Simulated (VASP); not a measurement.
# What goes wrong when Li2S is relaxed with a bad input

Aim: see how common mistakes in a VASP relaxation show up, on Li2S. The starting structure is a measured crystal structure from the Crystallography Open Database. The first relaxation on each setting starts from this cell expanded by 3 % in volume.

Method: Kohn-Sham DFT with plane waves and PAW; PBEsol, in VASP 6.6.1.

**1. The structure**

Symmetry: Fm-3m, No. 225, cubic system. Conventional cell: a = 5.708 Å, b = 5.708 Å, c = 5.708 Å, α = 90.00°, β = 90.00°, γ = 90.00°. S has 8 Li at 2.47 Å nearest. Nearest to Li lie 4 S at 2.47 Å. Farther neighbours and most contacts between anions are not listed.

As a file:

```xyz
3
Lattice="0.0000 2.8540 2.8540 2.8540 0.0000 2.8540 2.8540 2.8540 0.0000" Properties=species:S:1:pos:R:3 pbc="T T T"
S     0.0000    0.0000    0.0000
Li    4.2810    4.2810    4.2810
Li    1.4270    1.4270    1.4270
```

**2. Reference relaxation**

This run starts from the cell of an earlier relaxation, which isn't shown; the restart sets up the plane waves anew.

The input, INCAR:

```
SYSTEM = Li2S
PREC = Accurate
ENCUT = 650
EDIFF = 1E-06
NELM = 100
ISMEAR = 1
SIGMA = 0.15
LREAL = .FALSE.
ALGO = Normal
GGA = PS
NBANDS = 12
LORBIT = 11
LWAVE = .FALSE.
LCHARG = .FALSE.
KPAR = 4
IBRION = 2
NSW = 50
ISIF = 3
EDIFFG = -0.006
```

The input, POSCAR:

```
Li2S
1.0
    0.0000000000      2.8260379614      2.8260379614
    2.8260379614      0.0000000000      2.8260379614
    2.8260379614      2.8260379614      0.0000000000
S Li
1 2
Direct
    0.0000000000      0.0000000000      0.0000000000
    0.7500000000      0.7500000000      0.7500000000
    0.2500000000      0.2500000000      0.2500000000
```

The input, KPOINTS:

```
Automatic mesh
0
Gamma
12 12 12
0 0 0
```

PAW data sets: S and Li_sv (PBE family, release 64).

Launch:

```sh
$ mpirun -np 4 vasp_std
```

The program printed:

```text
[banner, memory and clock lines left out]
running    4 mpi-ranks, on    1 nodes
 distrk:  each k-point on    1 cores,    4 groups
 distr:  one band on    1 cores,    1 groups

 POSCAR found type information on POSCAR S Li
 POSCAR found :  2 types and       3 ions
|                                                                             |
|               ----> ADVICE to this user running VASP <----                  |
|                                                                             |
|     You enforced a specific xc type in the INCAR file but a different       |
|     [... a line on the potential file left out ...]
|     I HOPE YOU KNOW WHAT YOU ARE DOING!                                     |
|                                                                             |

 LDA part: xc-table for (Slater+PW92), standard interpolation
 POSCAR, INCAR and KPOINTS ok, starting setup
 FFT: planning ... GRIDC
 FFT: planning ... GRID_SOFT
 FFT: planning ... GRID
 WAVECAR not read
 entering main loop
       N       E                     dE             d eps       ncg     rms          rms(c)
DAV:   1     0.503874936607E+02    0.50387E+02   -0.62266E+03  1728   0.114E+03
DAV:   2    -0.527735916001E+01   -0.55665E+02   -0.52519E+02  2064   0.219E+02
DAV:   3    -0.124285709640E+02   -0.71512E+01   -0.71070E+01  3168   0.538E+01
DAV:   4    -0.126658941575E+02   -0.23732E+00   -0.23721E+00  2460   0.119E+01
DAV:   5    -0.126709847962E+02   -0.50906E-02   -0.50903E-02  2560   0.149E+00    0.362E+00
DAV:   6    -0.123969089363E+02    0.27408E+00   -0.45841E-01  2072   0.287E+00    0.261E+00
DAV:   7    -0.123724609842E+02    0.24448E-01   -0.12426E-01  2408   0.169E+00    0.151E+00
DAV:   8    -0.123769272569E+02   -0.44663E-02   -0.25010E-02  2420   0.961E-01    0.588E-01
DAV:   9    -0.123765502416E+02    0.37702E-03   -0.75935E-04  2280   0.178E-01    0.382E-01
DAV:  10    -0.123766018651E+02   -0.51624E-04   -0.81641E-04  1880   0.164E-01    0.190E-01
DAV:  11    -0.123765968378E+02    0.50274E-05   -0.49177E-05  2316   0.593E-02    0.789E-02
DAV:  12    -0.123765968331E+02    0.46890E-08   -0.26597E-06  2296   0.140E-02
   1 F= -.12376597E+02 E0= -.12376917E+02  d E =-.123766E+02
 curvature:   0.00 expect dE= 0.000E+00 dE for cont linesearch  0.000E+00
 trial: gam= 0.00000 g(F)=  0.850E-47 g(S)=  0.894E-05 ort = 0.000E+00 (trialstep = 0.100E+01)
 search vector abs. value=  0.894E-05
 reached required accuracy - stopping structural energy minimisation
```

The job ended after 7.8 s (4 MPI ranks of Intel Xeon 6975P-C (Granite Rapids), shared host; peak memory 0.86 GiB; 24 s of CPU time).

Lines that name or quote the potential files are left out of all logs, and their timing lines are given in words.

From OUTCAR (step 2):

```text
ion  position               nearest neighbor table
   1  0.000  0.000  0.000-   2 2.45   2 2.45   2 2.45   3 2.45   3 2.45   3 2.45   3 2.45   2 2.45

  LATTYP: Found a face centered cubic cell.
 ALAT       =     5.6520759228

 Subroutine GETGRP returns: Found 48 space group operations
 (whereof 48 operations were pure point group operations)

The static configuration has the point symmetry O_h .

 Found     72 irreducible k-points:

   k-points           NKPTS =     72   k-points in BZ     NKDIM =     72   number of bands    NBANDS=     12

   dimension x,y,z NGX =    36 NGY =   36 NGZ =   36
   dimension x,y,z NGXF=    72 NGYF=   72 NGZF=   72

   ENCUT  =  650.0 eV  47.77 Ry    6.91 a.u.   8.31  8.31  8.31*2*pi/ulx,y,z

   NELECT =      12.0000    total number of electrons

 k-points in reciprocal lattice and weights: Automatic mesh
   0.00000000  0.00000000  0.00000000       0.001
   0.08333333  0.00000000  0.00000000       0.005
   0.16666667  0.00000000  0.00000000       0.005
   0.25000000  0.00000000  0.00000000       0.005
   0.33333333  0.00000000  0.00000000       0.005
   0.41666667  0.00000000  0.00000000       0.005
   0.50000000  0.00000000  0.00000000       0.002
   0.08333333  0.08333333  0.00000000       0.003
   0.16666667  0.08333333  0.00000000       0.014
[...]
-0.33333333  0.50000000  0.16666667       0.007
  -0.25000000  0.50000000  0.25000000       0.003

 average (electrostatic) potential at core
       1 -87.7512       2 -61.1878       3 -61.1878

 E-fermi :   1.6058

 k-point     1 :       0.0000    0.0000    0.0000
  band No.  band energies     occupation
    ...
      2     -41.8360      2.00000
      3      -9.5206      2.00000
      4       1.5639      1.45222
      5       1.5639      1.45222
      6       1.5639      1.45222
      7       5.7913      0.00000
      8       7.7220      0.00000
      9       7.7220      0.00000
     10       7.7221      0.00000
     11      12.7605      0.00000
    ...

 k-point     2 :       0.0833    0.0000    0.0000
  band No.  band energies     occupation
    ...
      2     -41.8369      2.00000
      3      -9.4936      2.00000
      4       1.2574      2.00493
      5       1.5206      1.80998
      6       1.5206      1.80998
      7       6.0145      0.00000
      8       7.8381      0.00000
      9       7.8381      0.00000
     10       7.8917      0.00000
     11      12.1256      0.00000
    ...

 k-point     3 :       0.1667    0.0000    0.0000
  band No.  band energies     occupation
    ...
      2     -41.8393      2.00000
      3      -9.4175      2.00000
      4       0.5623      2.00000
      5       1.4092      2.06891
      6       1.4092      2.06891
      7       6.4649      0.00000
      8       8.1052      0.00000
      9       8.1053      0.00000
     10       8.3635      0.00000
     11      11.4789      0.00000
    ...

  Total       -0.0136151     -0.0136151     -0.0136151      0.0000000      0.0000000      0.0000000
  in kB       -0.4832438     -0.4832438     -0.4832438      0.0000000      0.0000000      0.0000000
  external PRESSURE =      -0.4832438 kB  Pullay stress =       0.0000000 kB

  energy-cutoff  :      650.00
  volume of cell :       45.14
      direct lattice vectors                 reciprocal lattice vectors
     0.000000000  2.826037961  2.826037961    -0.176926144  0.176926144  0.176926144
     2.826037961  0.000000000  2.826037961     0.176926144 -0.176926144  0.176926144
     2.826037961  2.826037961  0.000000000     0.176926144  0.176926144 -0.176926144

 POSITION                                       TOTAL-FORCE (eV/Angst)
 -----------------------------------------------------------------------------------
      0.00000      0.00000      0.00000        -0.000000      0.000000     -0.000000
      4.23906      4.23906      4.23906         0.000000      0.000000     -0.000000
      1.41302      1.41302      1.41302        -0.000000     -0.000000      0.000000
 -----------------------------------------------------------------------------------
    total drift:                                0.000000      0.000000      0.000000

  FREE ENERGIE OF THE ION-ELECTRON SYSTEM (eV)
  ---------------------------------------------------
  free  energy   TOTEN  =       -12.3765968331 eV

  energy  without entropy=      -12.3775566444  energy(sigma->0) =      -12.37691677

 reached required accuracy - stopping structural energy minimisation

 total charge
# of ion       s       p       d       tot
------------------------------------------
    1        1.297   2.478   0.000   3.775
    2        2.023   0.067   0.000   2.090
    3        2.023   0.067   0.000   2.090
--------------------------------------------------
tot          5.343   2.611   0.000   7.954

[... 3 further parts left out ...]
```

CONTCAR:

```
Li2S
   1.00000000000000
     0.0000000000000000    2.8260379614000000    2.8260379614000000
     2.8260379614000000    0.0000000000000000    2.8260379614000000
     2.8260379614000000    2.8260379614000000    0.0000000000000000
  S               Li
     1     2
Direct
     0.0000000000000000    0.0000000000000000    0.0000000000000000
     0.7500000000000000    0.7500000000000000    0.7500000000000000
     0.2500000000000000    0.2500000000000000    0.2500000000000000
```

The PAW data sets were made with PBE, which is usual practice but a small mismatch for other functionals. Methfessel-Paxton smearing is not meant for a cell with a gap. The run keeps the 48 symmetry operations of its start, so it cannot find a distortion of lower symmetry.

The reference relaxation ends at 15.047 Å³ an atom.

**3. Relaxation with a loose energy criterion for the relaxation**

A slip made on purpose: a loose energy criterion for the relaxation. Against step 2 the input has EDIFFG = 0.1 (also changed: NELM).

Edit INCAR of step 2 so:

```diff
@@ -4,3 +4,3 @@
 EDIFF = 1E-06
-NELM = 100
+NELM = 60
 ISMEAR = 1
@@ -18,2 +18,2 @@
 ISIF = 3
-EDIFFG = -0.006
+EDIFFG = 0.1
```

The input, POSCAR:

```
Li2S
1.0
    0.0000000000      2.8822592636      2.8822592636
    2.8822592636      0.0000000000      2.8822592636
    2.8822592636      2.8822592636      0.0000000000
S Li
1 2
Direct
    0.0000000000      0.0000000000      0.0000000000
    0.7500000000      0.7500000000      0.7500000000
    0.2500000000      0.2500000000      0.2500000000
```

KPOINTS is that of step 2.

Launch:

```sh
$ mpirun -np 4 vasp_std
```

The program printed:

```text
[banner, memory and clock lines left out]
running    4 mpi-ranks, on    1 nodes
[...]
[... a notice as in an earlier step ...]

 LDA part: xc-table for (Slater+PW92), standard interpolation
 POSCAR, INCAR and KPOINTS ok, starting setup
[...]
entering main loop
       N       E                     dE             d eps       ncg     rms          rms(c)
DAV:   1     0.488337382161E+02    0.48834E+02   -0.59194E+03  1728   0.112E+03
DAV:   2    -0.494447998792E+01   -0.53778E+02   -0.50822E+02  2064   0.216E+02
DAV:   3    -0.124247480146E+02   -0.74803E+01   -0.74403E+01  3244   0.535E+01
DAV:   4    -0.126545013980E+02   -0.22975E+00   -0.22964E+00  2384   0.122E+01
[...]
DAV:  10    -0.123592884531E+02   -0.56010E-04   -0.10358E-03  1884   0.179E-01    0.196E-01
DAV:  11    -0.123592825987E+02    0.58545E-05   -0.59736E-05  2320   0.645E-02    0.856E-02
DAV:  12    -0.123592827462E+02   -0.14749E-06   -0.24007E-06  2360   0.133E-02
   1 F= -.12359283E+02 E0= -.12359666E+02  d E =-.123593E+02
[...]
DAV:   6    -0.123756377486E+02    0.82156E-05   -0.27736E-05  2416   0.456E-02    0.106E-02
DAV:   7    -0.123756376427E+02    0.10596E-06   -0.28426E-06  1912   0.159E-02
   2 F= -.12375638E+02 E0= -.12375984E+02  d E =-.163549E-01
 trial-energy change:   -0.016355  1 .order   -0.016535   -0.023010   -0.010060
 step:   1.9251(harm=  1.7768)  dis= 0.00000  next Energy=   -12.380148 (dE=-0.209E-01)
[...]
N       E                     dE             d eps       ncg     rms          rms(c)
DAV:   1    -0.124126541511E+02   -0.37016E-01   -0.59816E-01  1756   0.521E+00    0.139E+00
DAV:   2    -0.123843435222E+02    0.28311E-01   -0.97385E-02  2408   0.205E+00    0.634E-01
DAV:   3    -0.123798030566E+02    0.45405E-02   -0.14244E-02  1940   0.663E-01    0.346E-01
DAV:   4    -0.123794070991E+02    0.39596E-03   -0.86121E-04  2876   0.191E-01    0.161E-01
DAV:   5    -0.123793464617E+02    0.60637E-04   -0.23510E-04  3136   0.933E-02    0.652E-02
DAV:   6    -0.123793386278E+02    0.78338E-05   -0.25540E-05  2416   0.441E-02    0.102E-02
DAV:   7    -0.123793384935E+02    0.13436E-06   -0.26442E-06  1844   0.155E-02
   3 F= -.12379338E+02 E0= -.12379653E+02  d E =-.200557E-01
[...]
reached required accuracy - stopping structural energy minimisation
```

Elapsed: 16 s, on 4 MPI ranks; peak memory 0.92 GiB; 56 s of CPU time.

From OUTCAR (step 3):

```text
  Total        0.0673437      0.0673437      0.0673437      0.0000000      0.0000000     -0.0000000
  in kB        2.4040075      2.4040075      2.4040075      0.0000000      0.0000000     -0.0000000
  external PRESSURE =       2.4040075 kB  Pullay stress =       0.0000000 kB

 POSITION                                       TOTAL-FORCE (eV/Angst)
 -----------------------------------------------------------------------------------
      0.00000      0.00000      0.00000        -0.000000     -0.000000     -0.000000
      4.23096      4.23096      4.23096        -0.000000      0.000000      0.000000
      1.41032      1.41032      1.41032         0.000000     -0.000000     -0.000000
 -----------------------------------------------------------------------------------
    total drift:                                0.000000      0.000000      0.000000

  FREE ENERGIE OF THE ION-ELECTRON SYSTEM (eV)
  ---------------------------------------------------
  free  energy   TOTEN  =       -12.3793384935 eV

  energy  without entropy=      -12.3802815325  energy(sigma->0) =      -12.37965284

[... 2 parts as in an earlier step ...]

[... 2 further parts left out ...]
[key lines of the parts left out:]
E-fermi :   1.6416
```

With a loose energy criterion for the relaxation the cell ends at 14.961 Å³ an atom, -0.57 % from the reference.

**4. Relaxation with a loose electronic threshold**

A slip made on purpose: a loose electronic threshold. Against step 2 the input has EDIFF = 0.01 (also changed: NELM and NSW).

Edit INCAR of step 3 so:

```diff
@@ -3,3 +3,3 @@
 ENCUT = 650
-EDIFF = 1E-06
+EDIFF = 0.01
 NELM = 60
@@ -16,4 +16,4 @@
 IBRION = 2
-NSW = 50
+NSW = 30
 ISIF = 3
-EDIFFG = 0.1
+EDIFFG = -0.006
```

POSCAR is that of step 3.

KPOINTS is that of step 3.

Launch:

```sh
$ mpirun -np 4 vasp_std
```

The program printed:

```text
[... set-up lines as in an earlier step ...]
 entering main loop
       N       E                     dE             d eps       ncg     rms          rms(c)
[... 7 cycles as in an earlier step ...]
DAV:   8    -0.123596645549E+02   -0.48743E-02   -0.26676E-02  2420   0.979E-01
   1 F= -.12359665E+02 E0= -.12360053E+02  d E =-.123597E+02
[... from here on, the cycles between the ionic steps are left out ...]
   2 F= -.12368211E+02 E0= -.12368575E+02  d E =-.854691E-02
   3 F= -.12380484E+02 E0= -.12380808E+02  d E =-.208191E-01
   5 F= -.12372527E+02 E0= -.12372815E+02  d E =-.128622E-01
   7 F= -.12378654E+02 E0= -.12378961E+02  d E =-.189893E-01
   9 F= -.12379064E+02 E0= -.12379394E+02  d E =-.326402E-03
  11 F= -.12379824E+02 E0= -.12380143E+02  d E =-.108596E-02
  13 F= -.12379141E+02 E0= -.12379452E+02  d E =-.403111E-03
  15 F= -.12379048E+02 E0= -.12379360E+02  d E =-.310445E-03
  17 F= -.12380023E+02 E0= -.12380352E+02  d E =-.974388E-03
  19 F= -.12377660E+02 E0= -.12377997E+02  d E =0.138861E-02
  21 F= -.12379189E+02 E0= -.12379517E+02  d E =-.140825E-03
  23 F= -.12379246E+02 E0= -.12379573E+02  d E =-.197679E-03
  25 F= -.12379831E+02 E0= -.12380143E+02  d E =-.585111E-03
  27 F= -.12378204E+02 E0= -.12378510E+02  d E =0.104221E-02
  29 F= -.12379234E+02 E0= -.12379547E+02  d E =0.119193E-04
  30 F= -.12379240E+02 E0= -.12379553E+02  d E =0.610216E-05
[...]
opt :   2.7364  next Energy=   -12.379278 (dE=-0.323E-04)
```

Run time: 48 s. Hardware: 4 MPI ranks; peak memory 0.96 GiB.

From OUTCAR (step 4):

```text
  Total        0.1118164      0.1118164      0.1118164     -0.0000000      0.0000000      0.0000000
  in kB        3.9970138      3.9970138      3.9970138     -0.0000000      0.0000000      0.0000000
  external PRESSURE =       3.9970138 kB  Pullay stress =       0.0000000 kB

 POSITION                                       TOTAL-FORCE (eV/Angst)
 -----------------------------------------------------------------------------------
      0.00000      0.00000      0.00000         0.000000      0.000000     -0.000000
      4.22904      4.22904      4.22904        -0.000000     -0.000000     -0.000000
      1.40968      1.40968      1.40968         0.000000      0.000000      0.000000
 -----------------------------------------------------------------------------------
    total drift:                                0.000000      0.000000      0.000000

  FREE ENERGIE OF THE ION-ELECTRON SYSTEM (eV)
  ---------------------------------------------------
  free  energy   TOTEN  =       -12.3792399122 eV

  energy  without entropy=      -12.3801792624  energy(sigma->0) =      -12.37955303

[... 1 part as in an earlier step ...]

[... 2 further parts left out ...]
[key lines of the parts left out:]
E-fermi :   1.6493
```

Logs of long relaxations may skip ionic steps without a mark.

The relaxation used up its 30 ionic steps (NSW) before forces and stress met EDIFFG.

**5. Relaxation with the cell held fixed (ISIF = 2)**

A slip made on purpose: the cell held fixed (ISIF = 2). Against step 2 the input has ISIF = 2 (also changed: NELM).

Edit INCAR of step 4 so:

```diff
@@ -3,3 +3,3 @@
 ENCUT = 650
-EDIFF = 0.01
+EDIFF = 1E-06
 NELM = 60
@@ -16,4 +16,4 @@
 IBRION = 2
-NSW = 30
-ISIF = 3
+NSW = 50
+ISIF = 2
 EDIFFG = -0.006
```

POSCAR is that of step 4.

KPOINTS is that of step 4.

Launch:

```sh
$ mpirun -np 4 vasp_std
```

The program printed:

```text
[... set-up lines as in an earlier step ...]
 entering main loop
       N       E                     dE             d eps       ncg     rms          rms(c)
[... 12 cycles as in an earlier step ...]
   1 F= -.12359283E+02 E0= -.12359666E+02  d E =-.123593E+02
[...]
reached required accuracy - stopping structural energy minimisation
```

Wall time 8.4 s (4 MPI ranks); peak memory 0.85 GiB; 24 s of CPU time.

[end of part 1 of 2]

[Lines on the potential files, build, host, timing and source positions are cut from VASP's logs without a mark.]

[Logs are printed without paths, hosts, clocks, repeated set-up lines and the standing remarks that a program may print on its own settings, such as how far it seeks lower states.]

[Hosts, paths, dates, database ids (printed as entryN), source tags and the programs' standing remarks are cut or masked in the printed files.]
